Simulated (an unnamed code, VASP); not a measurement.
# AlP in two plane-wave programs

Wanted: the spread between two codes on one cell, functional and k mesh.

Method: plane waves, with VASP 6.6.1 beside it; single point at HSE06, in the unnamed code.

The database entry behind the starting cell differs from later determinations by our own check (0.1 to 0.3 % short, probably kX units), so it need not match the best structure at ambient conditions.

## Step 1: Set-up

The structure is cubic, space group F-43m (No. 216). Conventional cell: a = 5.558 Å, b = 5.558 Å, c = 5.558 Å, α = 90.00°, β = 90.00°, γ = 90.00°. Nearest to P lie 4 Al at 2.41 Å. Nearest to Al lie 4 P at 2.41 Å. Farther neighbours are not listed.

## Step 2: VASP: single point, HSE06

With cell and atoms fixed, the geometry can't cause a difference; cores, projectors, grids and the points listed under the comparison can.

Lines of VASP's logs that name or quote its potential files are left out.

The run reads the wave functions of an earlier VASP run, which isn't shown here.

File INCAR:

```
SYSTEM = AlP
PREC = Accurate
ENCUT = 350
EDIFF = 1E-06
NELM = 100
ISMEAR = 0
SIGMA = 0.05
LREAL = .FALSE.
ALGO = Normal
LHFCALC = .TRUE.
AEXX = 0.25
GGA = PE
HFSCREEN = 0.2
LASPH = .TRUE.
NBANDS = 10
PRECFOCK = Fast
LWAVE = .FALSE.
LCHARG = .FALSE.
KPAR = 8
```

File POSCAR:

```
AlP
1.0
    0.0000000000      2.7789547475      2.7789547475
    2.7789547475      0.0000000000      2.7789547475
    2.7789547475      2.7789547475      0.0000000000
P Al
1 1
Direct
    0.7500000000      0.7500000000      0.7500000000
    0.0000000000      0.0000000000      0.0000000000
```

File KPOINTS:

```
Automatic mesh
0
Gamma
6 6 6
0 0 0
```

The projector-augmented-wave data sets are P_GW and Al_GW (PBE family, release 64).

On the command line:

```console
mpirun -np 8 vasp_std
```

Numbers of over 12 decimals in the logs are rounded to 6 here.

What it wrote:

```text
[banner, memory and clock lines left out]
running    8 mpi-ranks, on    1 nodes
 distrk:  each k-point on    1 cores,    8 groups
 distr:  one band on    1 cores,    1 groups

 POSCAR found type information on POSCAR P Al
 POSCAR found :  2 types and       2 ions
|                                                                             |
|           W    W    AA    RRRRR   N    N  II  N    N   GGGG   !!!           |
|           W    W   A  A   R    R  NN   N  II  NN   N  G    G  !!!           |
|           W    W  A    A  R    R  N N  N  II  N N  N  G       !!!           |
|           W WW W  AAAAAA  RRRRR   N  N N  II  N  N N  G  GGG   !            |
|           WW  WW  A    A  R   R   N   NN  II  N   NN  G    G                |
|           W    W  A    A  R    R  N    N  II  N    N   GGGG   !!!           |
|                                                                             |
|     For optimal performance we recommend to set                             |
|       NCORE = 2 up to number-of-cores-per-socket                            |
|     NCORE specifies how many cores store one orbital (NPAR=cpu/NCORE).      |
|     This setting can greatly improve the performance of VASP for DFT.       |
|     The default, NCORE=1 might be grossly inefficient on modern             |
|     multi-core architectures or massively parallel machines. Do your        |
|     Unfortunately you need to use the default for GW and RPA                |
|     calculations (for HF NCORE is supported but not extensively tested      |
|     yet).                                                                   |
|                                                                             |

 LDA part: xc-table for (Slater+PW92), standard interpolation
 found WAVECAR, reading the header
 POSCAR, INCAR and KPOINTS ok, starting setup
 FFT: planning ... GRIDC
 FFT: planning ... GRID_SOFT
 FFT: planning ... GRID
 reading WAVECAR
 the WAVECAR file was read successfully
 initial charge from wavefunction
 entering main loop
       N       E                     dE             d eps       ncg     rms          rms(c)
DAV:   1    -0.119668862652E+02   -0.11967E+02   -0.24641E-01   342   0.314E+00    0.177E-01
DAV:   2    -0.119686777397E+02   -0.17915E-02   -0.60236E-03   434   0.520E-01    0.133E-01
DAV:   3    -0.119683222122E+02    0.35553E-03   -0.34489E-04   432   0.121E-01    0.823E-02
DAV:   4    -0.119681887668E+02    0.13345E-03   -0.75185E-05   448   0.490E-02    0.499E-02
DAV:   5    -0.119681428006E+02    0.45966E-04   -0.20361E-05   468   0.266E-02    0.301E-02
DAV:   6    -0.119681267185E+02    0.16082E-04   -0.60178E-06   454   0.154E-02    0.180E-02
DAV:   7    -0.119681212541E+02    0.54644E-05   -0.19606E-06   346   0.910E-03    0.107E-02
DAV:   8    -0.119681193435E+02    0.19106E-05   -0.71207E-07   218   0.576E-03    0.644E-03
DAV:   9    -0.119681186319E+02    0.71169E-06   -0.34980E-07   178   0.445E-03
   1 F= -.11968119E+02 E0= -.11968119E+02  d E =-.163791E-10
```

OUTCAR, selected parts (step 2):

```text
ion  position               nearest neighbor table
   1  0.750  0.750  0.750-   2 2.41   2 2.41   2 2.41   2 2.41
   2  0.000  0.000  0.000-   1 2.41   1 2.41   1 2.41   1 2.41

  LATTYP: Found a face centered cubic cell.
 ALAT       =     5.5579094950

 Subroutine GETGRP returns: Found 24 space group operations
 (whereof 24 operations were pure point group operations)

The static configuration has the point symmetry T_d .

 Found     16 irreducible k-points:

   k-points           NKPTS =     16   k-points in BZ     NKDIM =    216   number of bands    NBANDS=     10

   dimension x,y,z NGX =    24 NGY =   24 NGZ =   24
   dimension x,y,z NGXF=    48 NGYF=   48 NGZF=   48

   ENCUT  =  350.0 eV  25.72 Ry    5.07 a.u.   5.99  5.99  5.99*2*pi/ulx,y,z

   NELECT =       8.0000    total number of electrons

 k-points in reciprocal lattice and weights: Automatic mesh
   0.00000000  0.00000000  0.00000000       0.005
   0.16666667  0.00000000  0.00000000       0.037
   0.33333333  0.00000000  0.00000000       0.037
   0.50000000  0.00000000  0.00000000       0.019
   0.16666667  0.16666667  0.00000000       0.028
   0.33333333  0.16666667  0.00000000       0.111
   0.50000000  0.16666667  0.00000000       0.111
  -0.33333333  0.16666667  0.00000000       0.111
  -0.16666667  0.16666667  0.00000000       0.056
[...]
-0.33333333  0.33333333  0.16666667       0.111
  -0.33333333  0.50000000  0.16666667       0.056

  exchange ACFDT corr.  =         0.00000000  see jH, gK, PRB 81, 115126

 average (electrostatic) potential at core
       1 -71.0356       2 -49.7441

 E-fermi :   3.1493

 k-point     1 :       0.0000    0.0000    0.0000
  band No.  band energies     occupation
      1      -9.5034      2.00000
      2       2.9432      2.00000
      3       2.9432      2.00000
      4       2.9432      2.00000
      5       6.6974      0.00000
      6       8.3734      0.00000
      7       8.3734      0.00000
      8       8.3734      0.00000
      9      12.8694      0.00000
    ...

 k-point     2 :       0.1667    0.0000    0.0000
  band No.  band energies     occupation
      1      -9.1884      2.00000
      2       0.9778      2.00000
      3       2.6938      2.00000
      4       2.6938      2.00000
      5       7.2039      0.00000
      6       8.8206      0.00000
      7       8.8206      0.00000
      8       9.3167      0.00000
      9      12.1936      0.00000
    ...

 k-point     3 :       0.3333    0.0000    0.0000
  band No.  band energies     occupation
      1      -8.3749      2.00000
      2      -1.6511      2.00000
      3       2.2989      2.00000
      4       2.2989      2.00000
      5       6.6455      0.00000
      6       8.9069      0.00000
      7       8.9069      0.00000
      8      11.6889      0.00000
      9      13.1214      0.00000
    ...

  energy-cutoff  :      350.00
  volume of cell :       42.92
      direct lattice vectors                 reciprocal lattice vectors
     0.000000000  2.778954747  2.778954747    -0.179923765  0.179923765  0.179923765
     2.778954747  0.000000000  2.778954747     0.179923765 -0.179923765  0.179923765
     2.778954747  2.778954747  0.000000000     0.179923765  0.179923765 -0.179923765

 POSITION                                       TOTAL-FORCE (eV/Angst)
 -----------------------------------------------------------------------------------
      4.16843      4.16843      4.16843         0.000000      0.000000     -0.000000
      0.00000      0.00000      0.00000        -0.000000     -0.000000      0.000000
 -----------------------------------------------------------------------------------
    total drift:                               -0.000003     -0.000001     -0.000002

  FREE ENERGIE OF THE ION-ELECTRON SYSTEM (eV)
  ---------------------------------------------------
  free  energy   TOTEN  =       -11.9681186319 eV

  energy  without entropy=      -11.9681186318  energy(sigma->0) =      -11.96811863

[... 3 further parts left out ...]
```

## Step 3: unnamed code: single point, HSE06

The unnamed code runs on its default PAW (the set named soft_2) files.

The same cell, functional, mesh and smearing now go to the unnamed code, which takes its cutoff from its data sets.

File input.yaml:

```yaml
crystal:
  lattice:
    - [0.0, 2.7789547475, 2.7789547475]
    - [2.7789547475, 0.0, 2.7789547475]
    - [2.7789547475, 2.7789547475, 0.0]
  atoms:
    - { symbol: P, position: [0.75, 0.75, 0.75] }
    - { symbol: Al, position: [0.0, 0.0, 0.0] }
hamiltonian:
  xc: { exchange: pbe, correlation: pbe, exx: { coeff: 0.25, omega: 0.2 } }
  pseudopotentials: { kind: paw }
kpoints:
  mp_grid: { grid: [6, 6, 6] }
scf:
  occupations: { method: gaussian, width: 0.05 }
  n_extra_bands: 4
output:
  forces: true
  stress: true
  eigenvalues: true
```

On the command line:

```console
dft run input.yaml --threads 4 --pin off --max-ram 9216MiB --backend cpu --events-out ev --progress --plain --runs-dir out
```

What it wrote:

```text
Warning: output.stress: scf.convergence.dr2_threshold = 1e-7 eV (the SCF's general default) is looser than the 2e-10 eV advised for a printed stress (1e-10 eV for each atom of the cell: 2). What an SCF threshold leaves in a stress goes as its square root, and in the free energy as the threshold itself, and one threshold admits the most on a small cell: [figures from the program's tests cut] Set scf.convergence.dr2_threshold to 2e-10 eV or tighter. The threshold is an SCF's pass mark: one that does not reach it within its budget of iterations ends unconverged, or closes short of it on a stop that the run arms, and scf.convergence.dr2_threshold's page says what that costs each kind of run
Warning: output.stress: scf.exx.energy_threshold = 1e-6 eV is looser than the 2e-8 eV advised for a stress under a hybrid functional (1e-8 eV for each atom of the cell: 2). Every SCF of the exchange loop can meet its threshold on dr2 while the loop round them stops early: no threshold on dr2 bounds what that leaves in the stress. Set scf.exx.energy_threshold to 2e-8 eV or tighter. The threshold is the loop's pass mark: a loop that does not reach it within its budget of cycles ends unconverged, and scf.exx.energy_threshold's page has the law
scf.n_extra_bands = 4 over 4 filled bands (N_el = 8.0): the run solves 8 bands
Engine: dft, aarch64-unknown-linux-gnu
Pseudopotentials: kind: paw
Pseudopotential: P, paw, valence charge 5, recommended cutoff 420 eV (normal), P.paw
Pseudopotential: Al, paw, valence charge 3, recommended cutoff 420 eV (normal), Al.paw
Functional definition: unnamed
  parameter a_1 = 0.25
  parameter omega_1 = 0.2/angstrom
  exchange = pbe_x + (-a_1)*pbe_x_sr(omega_1) + a_1*exact_x_sr(omega_1)
  correlation = pbe_c
Crystal: 2 atoms, lattice volume = 42.921 Å³
Basis set: ecut = 420 eV, 869 PW (Γ), exchange–correlation on 54×54×54 points (8 copies of the dense FFT grid, shifted against one another)
Bands: 8, of which v1, the nominal top of the filled ones, is band 4 counted from 1 (3 counted from 0)
Symmetry: 24 space group operations
Space group: F-43m (ITA 216), of the structure as read, at distance tolerance 3.5e-5 Å
k-points: 16 of 216 (time reversal used)
Non-local potential: P, projectors of the file, l = 0: 2, l = 1: 2, l = 2: 2
Non-local potential: Al, projectors of the file, l = 0: 2, l = 1: 2, l = 2: 1
PAW form: soft (Blöchl's): semilocal exchange-correlation on the pseudo side does not see the compensation charge
PAW frozen core: P, regenerated for the run's functional, and the local potential with it (the file was generated under x = pbe(κ = 0.804, μ = 0.219515), c = pbe(β = 0.066725))
PAW frozen core: Al, regenerated for the run's functional, and the local potential with it (the file was generated under x = pbe(κ = 0.804, μ = 0.219515), c = pbe(β = 0.066725))
PAW one-centre angular grid: P, 110 points (default); XC on 64 Gauss nodes
PAW one-centre angular grid: Al, 110 points (default); XC on 64 Gauss nodes
Initial density: superposition of atomic densities (neutral atoms: chi_scale 0, normalization atom), corrected by the library's trained network
Initial wavefunctions: pseudopotential atomic-orbital guess
Functional: x = pbe(κ = 0.804, μ = 0.219515), c = pbe(β = 0.066725), warm-up for x = pbe(κ = 0.804, μ = 0.219515) + 0.25 (exact − pbe) at short range (hse, ω = 0.2 Å⁻¹), c = pbe(β = 0.066725)
SCF iter   1: F=—  HF=-1294.424081 eV  |F-HF|=—  |Δ(HF+E_count)|=         —  Δρ=1.40e-3  dr2=1.56e-3  ethr=1.77e-3  ⟨swp⟩=8.0  Hψ=702  notcnv=0
preconditioner: auto → none  [insulator: Δε(μ)=1.655 eV  Ē_g=9.711 eV  σ=0.050 eV  W_gap=1.00  n_scr=8 (ndim 8)  ℏωp=16.0 eV  f_vac=0.000  D(μ)=0.00/eV (n_scr^D=0)]
iter 2 solved again at ethr=9.28e-7 eV; its pass at ethr=1.96e-5 eV (dr2=7.43e-5 eV) is discarded
SCF iter   2: F=-1294.423897 eV  HF=-1294.423859 eV  |F-HF|=3.75e-5  |Δ(HF+E_count)|=   2.22e-4  Δρ=4.13e-4  dr2=7.56e-5  ethr=9.28e-7  ⟨swp⟩=2.6  Hψ=520  notcnv=0
SCF 1 stopped early in 2 iterations: F = -1294.423897 eV  dr2 = 7.56e-5
  greatest PAW one-centre occupation: 0.778 electrons in one spin orbital (limit 2), on the P atom at site 0 (counted from 0), in its partial waves of l = 0
Initial density: handed on by an earlier stage of this run
Initial wavefunctions: those handed on with the density
Functional: x = pbe(κ = 0.804, μ = 0.219515) + 0.25 (exact − pbe) at short range (hse, ω = 0.2 Å⁻¹), c = pbe(β = 0.066725)
Exchange kernel: α = 0.2500, screened, ω = 0.2000 Å⁻¹, Wigner–Seitz truncation, v(0) = 1130.2410 eV·Å³, q-mesh 6×6×6, nearest image of the exchange supercell L = 23.58 Å, pair-density grid 15×15×15, without the augmentation charges, whose exchange is taken in its separable form by FFT convolution over the k-point mesh (sized by the pseudopotential files, 24×24×24 at the most), smooth part of the exact exchange by density-matrix convolution
Frozen-core exchange: fock
SCF iter   1: F=—  HF=-1295.420405 eV  |F-HF|=—  |Δ(HF+E_count)|=         —  Δρ=2.38e-3  dr2=2.51e-3  ethr=9.45e-6  ⟨swp⟩=6.3  Hψ=628  notcnv=0
preconditioner: auto → none  [insulator: Δε(μ)=2.345 eV  Ē_g=11.148 eV  σ=0.050 eV  W_gap=1.00  n_scr=8 (ndim 8)  ℏωp=16.0 eV  f_vac=0.000  D(μ)=0.00/eV (n_scr^D=0)]
SCF iter   2: F=—  HF=-1295.419221 eV  |F-HF|=—  |Δ(HF+E_count)|=   1.18e-3  Δρ=1.10e-3  dr2=6.28e-4  ethr=9.45e-6  ⟨swp⟩=2.6  Hψ=205  notcnv=0
SCF iter   3: F=—  HF=-1295.421258 eV  |F-HF|=—  |Δ(HF+E_count)|=   2.04e-3  Δρ=4.38e-4  dr2=7.87e-5  ethr=4.74e-6  ⟨swp⟩=3.4  Hψ=262  notcnv=0
SCF iter   4: F=—  HF=-1295.421234 eV  |F-HF|=—  |Δ(HF+E_count)|=   2.41e-5  Δρ=7.61e-5  dr2=6.52e-6  ethr=8.60e-7  ⟨swp⟩=2.2  Hψ=197  notcnv=0
SCF iter   5: F=-1295.421267 eV  HF=-1295.421268 eV  |F-HF|=8.06e-7  |Δ(HF+E_count)|=   3.43e-5  Δρ=5.91e-5  dr2=1.48e-6  ethr=2.34e-8  ⟨swp⟩=3.9  Hψ=389  notcnv=0
SCF 2 stopped early in 5 iterations: F = -1295.421267 eV  dr2 = 1.48e-6
  greatest PAW one-centre occupation: 0.773 electrons in one spin orbital (limit 2), on the P atom at site 0 (counted from 0), in its partial waves of l = 0
hybrid outer 1: dexx = +2.510e-3 eV, tail = 3.91e-6 eV
Exchange kernel: α = 0.2500, screened, ω = 0.2000 Å⁻¹, Wigner–Seitz truncation, v(0) = 1130.2410 eV·Å³, q-mesh 6×6×6, nearest image of the exchange supercell L = 23.58 Å, pair-density grid 15×15×15, without the augmentation charges, whose exchange is taken in its separable form by FFT convolution over the k-point mesh (sized by the pseudopotential files, 24×24×24 at the most), smooth part of the exact exchange by density-matrix convolution
Frozen-core exchange: fock
SCF iter   1: F=—  HF=-1295.421280 eV  |F-HF|=—  |Δ(HF+E_count)|=         —  Δρ=1.00e-5  dr2=3.01e-8  ethr=2.45e-7  ⟨swp⟩=4.9  Hψ=371  notcnv=0
preconditioner: auto → none  [insulator: Δε(μ)=2.379 eV  Ē_g=11.156 eV  σ=0.050 eV  W_gap=1.00  n_scr=8 (ndim 8)  ℏωp=16.0 eV  f_vac=0.000  D(μ)=0.00/eV (n_scr^D=0)]
SCF iter   2: F=-1295.421280 eV  HF=-1295.421280 eV  |F-HF|=5.56e-10  |Δ(HF+E_count)|=   1.32e-8  Δρ=3.43e-6  dr2=4.57e-9  ethr=3.55e-10  ⟨swp⟩=3.7  Hψ=271  notcnv=0
SCF 3 converged in 2 iterations: F = -1295.421280 eV  dr2 = 4.57e-9
  Residual-converged pass: ⟨swp⟩=3.2  Hψ=249  notcnv=0  max |occ|·‖R‖ = 2.1e-6 eV (tolerance 2.4e-6 eV)  dr2=4.85e-9  dr2_onsite=1.42e-10  max |Δocc| = 3.4e-256
hybrid outer 2: dexx = +2.107e-8 eV, tail = 9.70e-9 eV, Δε = 1.38e-3 eV (about 1.23e-4 eV left of the loop's levels)
hybrid SCF converged: 2 outer / 7 inner (+2 warm-up), last move |dexx| = 2.11e-8 eV, tail = 9.70e-9 eV
Stability not checked: this state was not tested for a lower state beside it, because the functional holds exact exchange (a hybrid, or Hartree-Fock), whose exchange loop this test does not read (fock_operator; see scf.lower_state_search)
Free energy (F): -1295.421280 eV
Frozen-core exchange: fock
Harris-Foulkes:  -1295.421280 eV  (|F-HF|=5.56e-10)
Internal energy: -1295.421280 eV  (E = F + TS)
E sigma→0 (E₀):  -1295.421280 eV
Fermi energy:    5.257329 eV
--- Per-component energies (eV) ---
  E_band       = -5.538845
  E_kinetic    = 92.345754
  E_local      = -85.525312  (includes V_loc(G=0)·N_el)
  E_nonlocal   = 43.354200
  E_hartree    = 26.059906
  E_xc         = -82.342525
  E_vxc        = -72.810129  (∫ρ·V_xc dr)
  E_exx        = -11.825858  (= α·E_x^exact, valence–valence)
  E_paw        = -1044.264717  (= ΣΔE_a)
  E_vpaw       = -11.371618  (= ΣTr[D̂ρ^β])
  E_aug_tail   = 0.000001  (compensation charges beyond the density's cutoff)
  E_ewald      = -233.102124
  E_core_change = -0.120604  (= ΣΔE_core)
  E_smearing   = -0.000000  (= −TS)
  E_closure    = -0.000001  (closes the sum)
  Σ components = -1295.421280   (vs F -1295.421280, Δ=0.00e0)
--- Forces (eV/Å), atoms counted from 1 ---
  atom   1  P      0.00000000    -0.00000000    -0.00000000
  atom   2  Al    -0.00000000     0.00000000    -0.00000000
  max |Σ_I F_I| component: 2.31e-17 eV/Å
--- Stress (GPa, compression-positive) ---
       -3.699410      -0.000000       0.000000
        0.000000      -3.699410       0.000000
       -0.000000       0.000000      -3.699410
  P = ⅓ Tr σ = -3.6994 GPa (-36.994 kbar)
--- Band table (eV; the first three rows and the last of 16) ---
  k-point 0: bands = ["-8.3699", "4.0676", "4.0676", "4.0676", "7.8520", "9.5053", "9.5053", "9.5053"]
  k-point 1: bands = ["-8.0548", "2.1074", "3.8192", "3.8192", "8.3487", "9.9512", "9.9512", "10.4544"]
  k-point 2: bands = ["-7.2410", "-0.5203", "3.4256", "3.4256", "7.7866", "10.0306", "10.0306", "12.8210"]
  k-point 15: bands = ["-5.9349", "-1.3140", "1.0750", "1.3489", "8.1874", "9.2034", "12.6328", "12.9978"]
```

Run time: 6.3 s. Hardware: 4 threads of Arm Neoverse V1, shared host; peak memory 0.94 GiB.

The column dr2 measures how far the density is from self-consistency, as an energy; F and HF (Harris–Foulkes) agree once it is small.

The run ends at a pressure of -3.70 GPa.

## Step 4: Differences

Known differences besides the potentials themselves: exact exchange at q = 0 is treated differently, which shows on coarse meshes; VASP keeps PBE cores, the unnamed code makes them for the functional; the cutoff is 420 eV in the unnamed code and 350 eV in VASP; VASP takes a coarser grid for exact exchange (PRECFOCK = Fast). Total energies have different zeros and are not compared.

Compared:

```
              quantity  unnamed  VASP  difference
gap on the k mesh (eV)   2.379  2.381      -0.001
```

A gap on the mesh is an upper bound, since the band edges may lie between its points.

## Step 5: Summary of results

| Item | Value |
| --- | --- |
| difference in gap on the k mesh (single point, HSE06) | -0.0011 eV |

The difference in gap on the k mesh is -0.0011 eV (single point, HSE06), within the 0.08 eV picked in this series as the mark of a large difference. Such differences can come from data sets, numerical settings and the points named under the comparisons, not from the functional's error against experiment.

[Lines on the potential files, build, host, timing and source positions are cut from VASP's logs without a mark.]

[Logs are printed without paths, hosts, clocks, repeated set-up lines and the standing remarks that a program may print on its own settings, such as how far it seeks lower states.]

[Hosts, paths, dates, database ids (printed as entryN), source tags and the programs' standing remarks are cut or masked in the printed files.]
